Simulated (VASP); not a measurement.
# NaTlO in VASP: single point with PBE

Aim: the single point of NaTlO with PBE.

Everything below comes from runs of VASP 6.6.1. Logs are shortened: lines on timing, memory, paths and dates and some standing lists are left out, and cuts for length are marked.

### Step 1. The cell of the first run

The cell holds a slab with vacuum, 12 atoms: a = 3.554 Å, b = 3.554 Å, c = 34.922 Å, α = 90.00°, β = 90.00°, γ = 120.00°.

### Step 2. Single point, PBE ((0 0 1) slab, atoms relaxed)

INCAR reads:

```
  PREC = Accurate
  ENCUT = 520
  EDIFF = 1E-6
  ISMEAR = 0
  SIGMA = 0.05
  LREAL = F
  LASPH = T
  NELM = 100
  ALGO = Fast
  ISIF = 2
  LWAVE = F
  LCHARG = F
  LDIPOL = T
  IDIPOL = 3
  DIPOL = 0.5 0.5 0.498
  GGA = PE
  NBANDS = 64
```

KPOINTS reads:

```
regular mesh
0
Gamma
  9 9 1
```

POSCAR reads:

```
NaTlO
1.0
    3.5544882391      0.0000000000      0.0000000000
   -1.7772441196      3.0782771125      0.0000000000
    0.0000000000      0.0000000000     34.9219023524
Na O Tl
4 4 4
Direct
    0.3333333333      0.6666666667      0.2129068999
    0.6666666667      0.3333333333      0.3810620592
    0.3333333333      0.6666666667      0.5484307264
    0.6666666667      0.3333333333      0.7158253932
    0.0000000000      0.0000000000      0.2413297410
    0.0000000000      0.0000000000      0.4108078706
    0.0000000000      0.0000000000      0.5783281730
    0.0000000000      0.0000000000      0.7456894757
    0.6666666667      0.3333333333      0.2840552273
    0.3333333333      0.6666666667      0.4528873747
    0.6666666667      0.3333333333      0.6203238013
    0.3333333333      0.6666666667      0.7879294168
```

Potentials or basis: VASP PAW PBE potentials, release 64 (Na_pv, O, Tl_d).

Started as:

```console
$ cat potpaw_PBE.64/Na_pv/POTCAR potpaw_PBE.64/O/POTCAR potpaw_PBE.64/Tl_d/POTCAR > POTCAR
$ mpirun -np 1 vasp_std > vasp.out
```

OUTCAR:

```text
PREC = Accurate
   ENCUT = 520
   EDIFF = 1E-6
   ISMEAR = 0
   LREAL = F
   LASPH = T
   NELM = 100
   ISIF = 2
   GGA = PE

 ion  position               nearest neighbor table
   1  0.333  0.667  0.213-   5 2.28   5 2.28   5 2.28   9 3.22   9 3.22   9 3.22
   2  0.667  0.333  0.381-   6 2.30   6 2.30   6 2.30  10 3.24  10 3.24  10 3.24   9 3.39
   3  0.333  0.667  0.548-   7 2.30   7 2.30   7 2.30  11 3.24  11 3.24  11 3.24  10 3.34
   4  0.667  0.333  0.716-   8 2.30   8 2.30   8 2.30  12 3.25  12 3.25  12 3.25  11 3.34
   5  0.000  0.000  0.241-   1 2.28   1 2.28   1 2.28   9 2.54   9 2.54   9 2.54
   6  0.000  0.000  0.411-   2 2.30   2 2.30   2 2.30  10 2.52  10 2.52  10 2.52
   7  0.000  0.000  0.578-   3 2.30   3 2.30   3 2.30  11 2.52  11 2.52  11 2.52
   8  0.000  0.000  0.746-   4 2.30   4 2.30   4 2.30  12 2.53  12 2.53  12 2.53
   9  0.667  0.333  0.284-   5 2.54   5 2.54   5 2.54   1 3.22   1 3.22   1 3.22   2 3.39
  10  0.333  0.667  0.453-   6 2.52   6 2.52   6 2.52   2 3.24   2 3.24   2 3.24   3 3.34
  11  0.667  0.333  0.620-   7 2.52   7 2.52   7 2.52   3 3.24   3 3.24   3 3.24   4 3.34
  12  0.333  0.667  0.788-   8 2.53   8 2.53   8 2.53   4 3.25   4 3.25   4 3.25

  LATTYP: Found a hexagonal cell.
 ALAT       =     3.5544882391
 C/A-ratio  =     9.8247342524

  Lattice vectors:

 A1 = (   3.5544882391,   0.0000000000,   0.0000000000)
 A2 = (  -1.7772441196,   3.0782771125,   0.0000000000)
 A3 = (   0.0000000000,   0.0000000000,  34.9219023524)

Analysis of symmetry for initial positions (statically):
=====================================================================
 Subroutine PRICEL returns:
 Original cell was already a primitive cell.

 Routine SETGRP: Setting up the symmetry group for a
 hexagonal supercell.

 Subroutine GETGRP returns: Found  6 space group operations
 (whereof  6 operations were pure point group operations)
 out of a pool of 24 trial point group operations.

The static configuration has the point symmetry C_3v.

Analysis of symmetry for dynamics (positions and initial velocities):
=====================================================================
 Subroutine PRICEL returns:
 Original cell was already a primitive cell.

 Routine SETGRP: Setting up the symmetry group for a
 hexagonal supercell.

 Subroutine GETGRP returns: Found  6 space group operations
 (whereof  6 operations were pure point group operations)
 out of a pool of 24 trial point group operations.

The dynamic configuration has the point symmetry C_3v.

 Subroutine INISYM returns: Found  6 space group operations
 (whereof  6 operations are pure point group operations),
 and found     1 'primitive' translations

----------------------------------------------------------------------------------------

                                     Primitive cell

  volume of cell :     382.1050

  direct lattice vectors                    reciprocal lattice vectors
     3.554488239  0.000000000  0.000000000     0.281334452  0.162428521  0.000000000
    -1.777244120  3.078277112  0.000000000     0.000000000  0.324857043  0.000000000
     0.000000000  0.000000000 34.921902352     0.000000000  0.000000000  0.028635324

  length of vectors
     3.554488239  3.554488239 34.921902352     0.324857043  0.324857043  0.028635324

  position of ions in fractional coordinates (direct lattice)
     0.333333333  0.666666667  0.212906900
     0.666666667  0.333333333  0.381062059
     0.333333333  0.666666667  0.548430726
     0.666666667  0.333333333  0.715825393
     0.000000000  0.000000000  0.241329741
     0.000000000  0.000000000  0.410807871
     0.000000000  0.000000000  0.578328173
     0.000000000  0.000000000  0.745689476
     0.666666667  0.333333333  0.284055227
     0.333333333  0.666666667  0.452887375
     0.666666667  0.333333333  0.620323801
     0.333333333  0.666666667  0.787929417

  ion indices of the primitive-cell ions
   primitive index   ion index
                 1           1
                 2           2
                 3           3
                 4           4
                 5           5
                 6           6
                 7           7
                 8           8
                 9           9
                10          10
[... 25 lines left out ...]
 ===========================================

 Found     12 irreducible k-points:

 Following reciprocal coordinates:
            Coordinates               Weight
  0.000000  0.000000  0.000000      1.000000
  0.111111  0.000000  0.000000      6.000000
  0.222222  0.000000  0.000000      6.000000
  0.333333 -0.000000  0.000000      6.000000
  0.444444  0.000000  0.000000      6.000000
  0.111111  0.111111  0.000000      6.000000
  0.222222  0.111111  0.000000     12.000000
  0.333333  0.111111  0.000000     12.000000
  0.444444  0.111111  0.000000      6.000000
  0.222222  0.222222  0.000000      6.000000
  0.333333  0.222222  0.000000     12.000000
  0.333333  0.333333  0.000000      2.000000
   k-points           NKPTS =     12   k-points in BZ     NKDIM =     12   number of bands    NBANDS=     64
   number of dos      NEDOS =    301   number of ions     NIONS =     12
   total plane-waves  NPLWV = 211680
   dimension x,y,z NGX =    28 NGY =   28 NGZ =  270
   dimension x,y,z NGXF=    56 NGYF=   56 NGZF=  540
   ions per type =               4   4   4
   NGX,Y,Z   is equivalent  to a cutoff of  13.10, 13.10, 12.85 a.u.
   NGXF,Y,Z  is equivalent  to a cutoff of  26.19, 26.19, 25.71 a.u.
 SYSTEM =  unknown system
   PREC   = accura    normal or accurate (medium, high low for compatibility)
   ISTART =      0    job   : 0-new  1-cont  2-samecut
   ICHARG =      2    charge: 1-file 2-atom 10-const
   ISPIN  =      1    spin polarized calculation?
   LNONCOLLINEAR =      F non collinear calculations
   LSORBIT =      F    spin-orbit coupling
   LASPH  =      T    aspherical Exc in radial PAW
   ENCUT  =  520.0 eV  38.22 Ry    6.18 a.u.   6.61  6.61 64.93*2*pi/ulx,y,z
   NELM   =    100;   NELMIN=  2; NELMDL= -5     # of ELM steps
   EDIFF  = 0.1E-05   stopping-criterion for ELM
   LREAL  =      F    real-space projection
   EDIFFG = 0.1E-04   stopping-criterion for IOM
   NSW    =      0    number of steps for IOM
   IBRION =     -1    ionic relax: 0-MD 1-quasi-New 2-CG
   NFREE  =      0    steps in history (QN), initial steepest desc. (CG)
   ISIF   =      2    stress and relaxation
   ISYM   =      2    0-nonsym 1-usesym 2-fastsym
   POTIM  = 0.5000    time-step for ionic-motion
   TEBEG  =    0.0;   TEEND  =   0.0 temperature during run
   PSTRESS=    0.0 pullay stress
   NELECT =     104.0000    total number of electrons
   NUPDOWN=      -1.0000    fix difference up-down
   EMIN   =  10.00;   EMAX   =-10.00  energy-range for DOS
   EFERMI =   0.00;   METHOD = LEGACY
   ISMEAR =     0;   SIGMA  =   0.05  broadening in eV -4-tet -1-fermi 0-gaus
   EFERMI_NEDOS =   21; number of points for ismear=-14 and -15
   IALGO  =     68    algorithm
   IMIX   =      4    mixing-type and parameters
     AMIX     =   0.40;   BMIX     =  1.00
     AMIX_MAG =   1.60;   BMIX_MAG =  1.00
  volume/ion in A,a.u.               =      31.84       214.88
  Fermi-wavevector in a.u.,A,eV,Ry     =   1.060942  2.004890 15.314695  1.125598
  Thomas-Fermi vector in A             =   2.196341
   LORBIT       =      0    0 simple, 1 ext, 2 COOP (PROOUT), +10 PAW based schemes
   GGA     = PE    functional components
   LHFCALC =     F    Hartree Fock is set to
   AEXX    =    0.0000 exact exchange contribution
   IVDW    =     0    specifies the selected vdW correction
   LEPSILON=     F    determine dielectric tensor
   LRPA    =     F    only Hartree local field effects (RPA)
 non-spin polarized calculation
 RMM-DIIS sequential band-by-band and
 Gauss-broadening in eV      SIGMA  =   0.05
  energy-cutoff  :      520.00
  volume of cell :      382.10
 maximum number of plane-waves:     10401
 NGX is ok and might be reduce to    28
   NGX = 13   NGY = 13   NGZ =129

 dipolmoment           0.000000      0.000000     -0.051892 electrons x Angstroem

 number of electron     104.0000037 magnetization

 dipolmoment           0.000000      0.000000      0.160514 electrons x Angstroem

 Free energy of the ion-electron system (eV)
  ---------------------------------------------------
  ext. energy  EPLUGINS =         0.00000000
  ---------------------------------------------------
  free energy    TOTEN  =       -44.85817256 eV

  energy without entropy =      -44.85324701  energy(sigma->0) =      -44.85570978

 E-fermi :   0.7406     XC(G=0):  -6.2343

 val. band max:        0.7287341948   @ k =   0.3333   0.2222   0.0000
 cond. band min:       0.8220990776   @ k =   0.3333   0.3333   0.0000
 fundamental gap:      0.0933648828
 Fermi energy:         0.7406041201

 k-point     1 :       0.0000    0.0000    0.0000
  band No.  band energies     occupation
      1     -23.2170      2.00000
      2     -23.0757      2.00000
      3     -23.0756      2.00000
      4     -22.5650      2.00000
      5     -22.4505      2.00000
      6     -22.4505      2.00000
[... 793 lines left out ...]
     63       6.1646      0.00000
     64       7.0210      0.00000

------------------------ aborting loop because EDIFF is reached ----------------------------------------

 vacuum level on the upper side and lower side of the slab       (xc-potential included)         1.055        -1.697

  FORCE on cell =-STRESS in cart. coord.  units (eV):
  Direction    XX          YY          ZZ          XY          YZ          ZX
  --------------------------------------------------------------------------------------
  -------------------------------------------------------------------------------------
  Total        0.8396271      0.8396271      0.0300243     -0.0000000      0.0000000      0.0000000
  in kB        3.5205812      3.5205812      0.1258926     -0.0000000      0.0000000      0.0000000
  external PRESSURE =       2.3890183 kB  Pullay stress =       0.0000000 kB

 VOLUME and BASIS-vectors are now :
 -----------------------------------------------------------------------------
  energy-cutoff  :      520.00
  volume of cell :      382.10
      direct lattice vectors                 reciprocal lattice vectors
     3.554488239  0.000000000  0.000000000     0.281334452  0.162428521  0.000000000
    -1.777244120  3.078277112  0.000000000     0.000000000  0.324857043  0.000000000
     0.000000000  0.000000000 34.921902352     0.000000000  0.000000000  0.028635324

 POSITION                                       TOTAL-FORCE (eV/Angst)
 -----------------------------------------------------------------------------------
     -0.00000      2.05218      7.43511        -0.000000      0.000000     -0.018939
      1.77724      1.02609     13.30741         0.000000     -0.000000     -0.019272
     -0.00000      2.05218     19.15224         0.000000      0.000000     -0.015456
      1.77724      1.02609     24.99798        -0.000000      0.000000     -0.015516
      0.00000      0.00000      8.42769         0.000000     -0.000000     -0.004727
      0.00000      0.00000     14.34619         0.000000     -0.000000      0.000037
      0.00000      0.00000     20.19632         0.000000     -0.000000     -0.002842
      0.00000      0.00000     26.04090         0.000000     -0.000000      0.003681
      1.77724      1.02609      9.91975         0.000000     -0.000000      0.022954
     -0.00000      2.05218     15.81569         0.000000     -0.000000      0.018064
      1.77724      1.02609     21.66289         0.000000     -0.000000      0.018140
     -0.00000      2.05218     27.51599         0.000000     -0.000000      0.013876
 -----------------------------------------------------------------------------------
    total drift:                                0.000001      0.000000     -0.002062

  FREE ENERGIE OF THE ION-ELECTRON SYSTEM (eV)
  ---------------------------------------------------
  free  energy   TOTEN  =       -44.8581725627 eV

  energy  without entropy=      -44.8532470063  energy(sigma->0) =      -44.85570978

 vacuum level on the upper side and lower side of the slab         5.516         2.726
```

It took 29 min on 1 thread of Intel Xeon Platinum 8259CL at 2.50GHz (Skylake/Cascade Lake), shared host; peak memory 0.64 GiB.

Results:

```
Free energy            : -44.8582 eV
Largest force          : 0.023 eV/Å
Band gap on the k mesh : none (metal or under the smearing width)
```

Forces in eV/Å, atoms in the order of the input:
```
Na   0.000  0.000 -0.019
Na   0.000  0.000 -0.019
Na   0.000  0.000 -0.015
Na   0.000  0.000 -0.016
O    0.000  0.000 -0.005
O    0.000  0.000  0.000
O    0.000  0.000 -0.003
O    0.000  0.000  0.004
Tl   0.000  0.000  0.023
Tl   0.000  0.000  0.018
Tl   0.000  0.000  0.018
Tl   0.000  0.000  0.014
```

Levels at points of the mesh, in eV from the Fermi level:
```csv
k point,band 49,band 50,band 51,band 52,band 53,band 54,band 55,band 56
"(0.00, 0.00, 0.00)",-1.08,-0.87,-0.67,-0.67,-0.33,0.52,1.06,1.67
```

The run has no spin-orbit coupling, so splittings on Tl are missing.
